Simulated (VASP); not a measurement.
# LuBr3 (P4/mmm) in VASP: single point with PBE

Aim: the single point of LuBr3 with PBE.

Everything below comes from runs of VASP 6.6.1. Logs are shortened: lines on timing, memory, paths and dates and some standing lists are left out, and cuts for length are marked.

### 1 The cell of the first run

Symmetry: P4/mmm, No. 123, tetragonal system. The conventional cell has a = 3.619 Å, b = 3.619 Å, c = 7.784 Å, α = 90.00°, β = 90.00°, γ = 90.00°. Lu (site symmetry 4/mmm) has 10 Br at 3.01 to 3.89 Å and 4 Lu at 3.62 Å within 4.0 Å. Within 4.0 Å of Br (site symmetry 4mm) lie 4 Lu at 3.01 Å and 9 Br at 3.18 to 3.62 Å. Within 4.5 Å of Br (site symmetry 4/mmm) lie 12 Br at 3.44 to 3.62 Å and 2 Lu at 3.89 Å.

### 2 Single point, PBE

File INCAR:

```
  PREC = Accurate
  ENCUT = 600
  EDIFF = 1E-6
  ISMEAR = 0
  SIGMA = 0.1
  LREAL = F
  LASPH = T
  NELM = 120
  ALGO = Normal
  ISIF = 2
  LWAVE = F
  LCHARG = F
  GGA = PE
  NBANDS = 31
  GGA_COMPAT = F
```

File KPOINTS:

```
regular mesh
0
Gamma
  14 14 6
```

File POSCAR:

```
LuBr3
1.0
    3.6187406093      0.0000000000      0.0000000000
    0.0000000000      3.6187406093      0.0000000000
    0.0000000000      0.0000000000      7.7841867242
Lu Br
1 3
Direct
    0.0000000000      0.0000000000      0.0000000000
    0.5000000000      0.5000000000      0.7959540341
    0.0000000000      0.0000000000      0.5000000000
    0.5000000000      0.5000000000      0.2040459659
```

Potentials or basis: VASP PAW PBE potentials, release 64 (Lu, Br).

Launch:

```bash
cat potpaw_PBE.64/Lu/POTCAR potpaw_PBE.64/Br/POTCAR > POTCAR
mpirun -np 1 vasp_std > vasp.out
```

OUTCAR:

```text
PREC = Accurate
   ENCUT = 600
   EDIFF = 1E-6
   ISMEAR = 0
   LREAL = F
   LASPH = T
   NELM = 120
   ISIF = 2
   GGA = PE

 ion  position               nearest neighbor table
   1  0.000  0.000  0.000-   2 3.01   4 3.01   2 3.01   4 3.01   2 3.01   4 3.01   2 3.01   4 3.01

   2  0.500  0.500  0.796-   1 3.01   1 3.01   1 3.01   1 3.01
   3  0.000  0.000  0.500-
   4  0.500  0.500  0.204-   1 3.01   1 3.01   1 3.01   1 3.01

  LATTYP: Found a simple tetragonal cell.
 ALAT       =     3.6187406093
 C/A-ratio  =     2.1510761794

  Lattice vectors:

 A1 = (   3.6187406093,   0.0000000000,   0.0000000000)
 A2 = (   0.0000000000,   3.6187406093,   0.0000000000)
 A3 = (   0.0000000000,   0.0000000000,   7.7841867242)

Analysis of symmetry for initial positions (statically):
=====================================================================
 Subroutine PRICEL returns:
 Original cell was already a primitive cell.

 Routine SETGRP: Setting up the symmetry group for a
 simple tetragonal supercell.

 Subroutine GETGRP returns: Found 16 space group operations
 (whereof 16 operations were pure point group operations)
 out of a pool of 16 trial point group operations.

The static configuration has the point symmetry D_4h.

Analysis of symmetry for dynamics (positions and initial velocities):
=====================================================================
 Subroutine PRICEL returns:
 Original cell was already a primitive cell.

 Routine SETGRP: Setting up the symmetry group for a
 simple tetragonal supercell.

 Subroutine GETGRP returns: Found 16 space group operations
 (whereof 16 operations were pure point group operations)
 out of a pool of 16 trial point group operations.

The dynamic configuration has the point symmetry D_4h.

 Subroutine INISYM returns: Found 16 space group operations
 (whereof 16 operations are pure point group operations),
 and found     1 'primitive' translations

----------------------------------------------------------------------------------------

                                     Primitive cell

  volume of cell :     101.9361

  direct lattice vectors                    reciprocal lattice vectors
     3.618740609  0.000000000  0.000000000     0.276339232  0.000000000  0.000000000
     0.000000000  3.618740609  0.000000000     0.000000000  0.276339232  0.000000000
     0.000000000  0.000000000  7.784186724     0.000000000  0.000000000  0.128465572

  length of vectors
     3.618740609  3.618740609  7.784186724     0.276339232  0.276339232  0.128465572

  position of ions in fractional coordinates (direct lattice)
     0.000000000  0.000000000  0.000000000
     0.500000000  0.500000000  0.795954034
     0.000000000  0.000000000  0.500000000
     0.500000000  0.500000000  0.204045966

  ion indices of the primitive-cell ions
   primitive index   ion index
                 1           1
                 2           2
                 3           3
                 4           4

----------------------------------------------------------------------------------------

 KPOINTS: regular mesh

Automatic generation of k-mesh.
 Grid dimensions read from file:
 generate k-points for:   14   14    6

 Generating k-lattice:

  Cartesian coordinates                     Fractional coordinates (reciprocal lattice)
     0.019738517  0.000000000  0.000000000     0.071428571  0.000000000  0.000000000
     0.000000000  0.019738517  0.000000000     0.000000000  0.071428571  0.000000000
     0.000000000  0.000000000  0.021410929     0.000000000  0.000000000  0.166666667

  Length of vectors
     0.019738517  0.019738517  0.021410929

  Shift w.r.t. Gamma in fractional coordinates (k-lattice)
     0.000000000  0.000000000  0.000000000

 Subroutine IBZKPT returns following result:
 ===========================================

 Found    144 irreducible k-points:

 Following reciprocal coordinates:
            Coordinates               Weight
  0.000000  0.000000  0.000000      1.000000
  0.071429  0.000000  0.000000      4.000000
  0.142857  0.000000  0.000000      4.000000
  0.214286  0.000000  0.000000      4.000000
  0.285714  0.000000  0.000000      4.000000
  0.357143  0.000000  0.000000      4.000000
[... 16 lines left out ...]
  0.285714  0.214286  0.000000      8.000000
  0.357143  0.214286  0.000000      8.000000
 [... further k-points ...]
   k-points           NKPTS =    144   k-points in BZ     NKDIM =    144   number of bands    NBANDS=     31
   number of dos      NEDOS =    301   number of ions     NIONS =      4
   total plane-waves  NPLWV =  57600
   dimension x,y,z NGX =    30 NGY =   30 NGZ =   64
   dimension x,y,z NGXF=    60 NGYF=   60 NGZF=  128
   ions per type =               1   3
   NGX,Y,Z   is equivalent  to a cutoff of  13.78, 13.78, 13.67 a.u.
   NGXF,Y,Z  is equivalent  to a cutoff of  27.56, 27.56, 27.34 a.u.
 SYSTEM =  unknown system
   PREC   = accura    normal or accurate (medium, high low for compatibility)
   ISTART =      0    job   : 0-new  1-cont  2-samecut
   ICHARG =      2    charge: 1-file 2-atom 10-const
   ISPIN  =      1    spin polarized calculation?
   LNONCOLLINEAR =      F non collinear calculations
   LSORBIT =      F    spin-orbit coupling
   LASPH  =      T    aspherical Exc in radial PAW
   ENCUT  =  600.0 eV  44.10 Ry    6.64 a.u.   7.23  7.23 15.55*2*pi/ulx,y,z
   NELM   =    120;   NELMIN=  2; NELMDL= -5     # of ELM steps
   EDIFF  = 0.1E-05   stopping-criterion for ELM
   LREAL  =      F    real-space projection
   EDIFFG = 0.1E-04   stopping-criterion for IOM
   NSW    =      0    number of steps for IOM
   IBRION =     -1    ionic relax: 0-MD 1-quasi-New 2-CG
   NFREE  =      0    steps in history (QN), initial steepest desc. (CG)
   ISIF   =      2    stress and relaxation
   ISYM   =      2    0-nonsym 1-usesym 2-fastsym
   POTIM  = 0.5000    time-step for ionic-motion
   TEBEG  =    0.0;   TEEND  =   0.0 temperature during run
   PSTRESS=    0.0 pullay stress
   NELECT =      46.0000    total number of electrons
   NUPDOWN=      -1.0000    fix difference up-down
   EMIN   =  10.00;   EMAX   =-10.00  energy-range for DOS
   EFERMI =   0.00;   METHOD = LEGACY
   ISMEAR =     0;   SIGMA  =   0.10  broadening in eV -4-tet -1-fermi 0-gaus
   EFERMI_NEDOS =   21; number of points for ismear=-14 and -15
   IALGO  =     38    algorithm
   IMIX   =      4    mixing-type and parameters
     AMIX     =   0.40;   BMIX     =  1.00
     AMIX_MAG =   1.60;   BMIX_MAG =  1.00
  volume/ion in A,a.u.               =      25.48       171.97
  Fermi-wavevector in a.u.,A,eV,Ry     =   1.255697  2.372923 21.453313  1.576774
  Thomas-Fermi vector in A             =   2.389441
   LORBIT       =      0    0 simple, 1 ext, 2 COOP (PROOUT), +10 PAW based schemes
   GGA     = PE    functional components
   LHFCALC =     F    Hartree Fock is set to
   AEXX    =    0.0000 exact exchange contribution
   IVDW    =     0    specifies the selected vdW correction
   LEPSILON=     F    determine dielectric tensor
   LRPA    =     F    only Hartree local field effects (RPA)
 non-spin polarized calculation
 Gauss-broadening in eV      SIGMA  =   0.10
  energy-cutoff  :      600.00
  volume of cell :      101.94
 maximum number of plane-waves:      3440
 NGX is ok and might be reduce to    30
   NGX = 15   NGY = 15   NGZ = 31

 number of electron      46.0000026 magnetization

 Free energy of the ion-electron system (eV)
  ---------------------------------------------------
  ext. energy  EPLUGINS =         0.00000000
  ---------------------------------------------------
  free energy    TOTEN  =       -13.60257889 eV

  energy without entropy =      -13.58884553  energy(sigma->0) =      -13.59571221

 E-fermi :   3.2282     XC(G=0):  -9.7939

 val. band max:        3.2185145334   @ k =   0.1429   0.0000   0.3333
 cond. band min:       3.2286076138   @ k =   0.2857   0.0000   0.0000
 fundamental gap:      0.0100930804
 Fermi energy:         3.2282432292

 k-point     1 :       0.0000    0.0000    0.0000
  band No.  band energies     occupation
      1     -54.4863      2.00000
      2     -25.2013      2.00000
      3     -25.0226      2.00000
      4     -25.0226      2.00000
      5     -13.5014      2.00000
      6     -12.7513      2.00000
[... 23 lines left out ...]
     30       8.8198      0.00000
     31       9.3973      0.00000

 k-point     2 :       0.0714    0.0000    0.0000
  band No.  band energies     occupation
      1     -54.4861      2.00000
      2     -25.2000      2.00000
      3     -25.0319      2.00000
      4     -25.0218      2.00000
      5     -13.4756      2.00000
      6     -12.7420      2.00000
[... 23 lines left out ...]
     30       9.0820      0.00000
     31       9.5819      0.00000

 k-point     3 :       0.1429    0.0000    0.0000
  band No.  band energies     occupation
      1     -54.4854      2.00000
      2     -25.1964      2.00000
      3     -25.0578      2.00000
      4     -25.0194      2.00000
      5     -13.4020      2.00000
      6     -12.7160      2.00000
[... 23 lines left out ...]
     30       9.6256      0.00000
     31      10.2469      0.00000

 k-point     4 :       0.2143    0.0000    0.0000
  band No.  band energies     occupation
      1     -54.4843      2.00000
      2     -25.1912      2.00000
      3     -25.0949      2.00000
      4     -25.0159      2.00000
      5     -13.2922      2.00000
      6     -12.6777      2.00000
[... 23 lines left out ...]
     30      10.1924      0.00000
     31      10.1999      0.00000

 k-point     5 :       0.2857    0.0000    0.0000
  band No.  band energies     occupation
      1     -54.4832      2.00000
      2     -25.1853      2.00000
      3     -25.1356      2.00000
      4     -25.0121      2.00000
      5     -13.1647      2.00000
      6     -12.6343      2.00000
[... 23 lines left out ...]
     30      10.3558      0.00000
     31      10.7746      0.00000
[... 542 lines left out ...]
     30       8.5117      0.00000
     31      10.8806      0.00000

 k-point    22 :       0.2143    0.2143    0.0000
  band No.  band energies     occupation
      1     -54.4824      2.00000
      2     -25.1820      2.00000
      3     -25.0902      2.00000
      4     -25.0805      2.00000
      5     -13.1372      2.00000
      6     -12.5853      2.00000
[... 23 lines left out ...]
     30      10.6034      0.00000
     31      11.3687      0.00000

 k-point    23 :       0.2857    0.2143    0.0000
  band No.  band energies     occupation
      1     -54.4812      2.00000
      2     -25.1768      2.00000
      3     -25.1251      2.00000
      4     -25.0794      2.00000
      5     -13.0444      2.00000
      6     -12.5304      2.00000
[... 23 lines left out ...]
     30      10.6813      0.00000
     31      11.0417      0.00000

 k-point    24 :       0.3571    0.2143    0.0000
  band No.  band energies     occupation
      1     -54.4802      2.00000
      2     -25.1721      2.00000
      3     -25.1597      2.00000
      4     -25.0748      2.00000
      5     -12.9577      2.00000
      6     -12.4796      2.00000
[... 23 lines left out ...]
     30      10.5556      0.00000
     31      10.6419      0.00000

 [... further k-points ...]

------------------------ aborting loop because EDIFF is reached ----------------------------------------

  FORCE on cell =-STRESS in cart. coord.  units (eV):
  Direction    XX          YY          ZZ          XY          YZ          ZX
  --------------------------------------------------------------------------------------
  -------------------------------------------------------------------------------------
  Total        0.0662337      0.0662337      0.0354816      0.0000000      0.0000000      0.0000000
  in kB        1.0410263      1.0410263      0.5576803      0.0000000      0.0000000      0.0000000
  external PRESSURE =       0.8799110 kB  Pullay stress =       0.0000000 kB

 VOLUME and BASIS-vectors are now :
 -----------------------------------------------------------------------------
  energy-cutoff  :      600.00
  volume of cell :      101.94
      direct lattice vectors                 reciprocal lattice vectors
     3.618740609  0.000000000  0.000000000     0.276339232  0.000000000  0.000000000
     0.000000000  3.618740609  0.000000000     0.000000000  0.276339232  0.000000000
     0.000000000  0.000000000  7.784186724     0.000000000  0.000000000  0.128465572

 POSITION                                       TOTAL-FORCE (eV/Angst)
 -----------------------------------------------------------------------------------
      0.00000      0.00000      0.00000         0.000000      0.000000      0.000000
      1.80937      1.80937      6.19585        -0.000000     -0.000000     -0.017585
      0.00000      0.00000      3.89209         0.000000      0.000000      0.000000
      1.80937      1.80937      1.58833         0.000000     -0.000000      0.017585
 -----------------------------------------------------------------------------------
    total drift:                               -0.000000      0.000000     -0.000000

  FREE ENERGIE OF THE ION-ELECTRON SYSTEM (eV)
  ---------------------------------------------------
  free  energy   TOTEN  =       -13.6025788853 eV

  energy  without entropy=      -13.5888455289  energy(sigma->0) =      -13.59571221
```

Run time: 10 min. Hardware: 1 thread of AMD EPYC 9R45 (Zen 5), shared host; peak memory 0.59 GiB.

What came out:

```yaml
Free_energy: -13.6026 eV
Pressure: 0.1 GPa
Largest_force: 0.018 eV/Å
Band_gap_on_the_k_mesh: zero (band 23 reaches 3.31 eV, above the bottom of band 24 at 3.10 eV)
```

Forces in eV/Å, atoms in the order of the input:
```
Lu   0.000  0.000  0.000
Br   0.000  0.000 -0.018
Br   0.000  0.000  0.000
Br   0.000  0.000  0.018
```

Levels at points of the mesh, in eV from the Fermi level:
| k point | band 20 | band 21 | band 22 | band 23 | band 24 | band 25 | band 26 | band 27 |
| --- | --- | --- | --- | --- | --- | --- | --- | --- |
| (0.00, 0.00, 0.00) | -3.39 | -0.96 | -0.86 | -0.04 | -0.04 | 0.90 | 2.16 | 3.13 |
| (0.50, 0.00, 0.00) | -2.61 | -1.77 | -1.01 | 0.08 | 0.17 | 2.10 | 2.30 | 3.32 |
| (0.50, 0.50, 0.00) | -2.17 | -1.80 | -1.80 | -1.62 | 0.66 | 3.72 | 3.72 | 3.75 |
| (0.00, 0.00, 0.50) | -2.74 | -1.91 | -0.96 | -0.04 | -0.04 | 1.75 | 2.56 | 3.13 |
| (0.50, 0.00, 0.50) | -2.63 | -1.86 | -1.14 | 0.06 | 1.06 | 2.37 | 2.38 | 3.35 |
| (0.50, 0.50, 0.50) | -2.42 | -1.95 | -1.79 | -1.79 | 1.82 | 4.05 | 4.05 | 4.08 |

Caveat: spin-orbit coupling is left out, which moves the levels of the heavy elements.
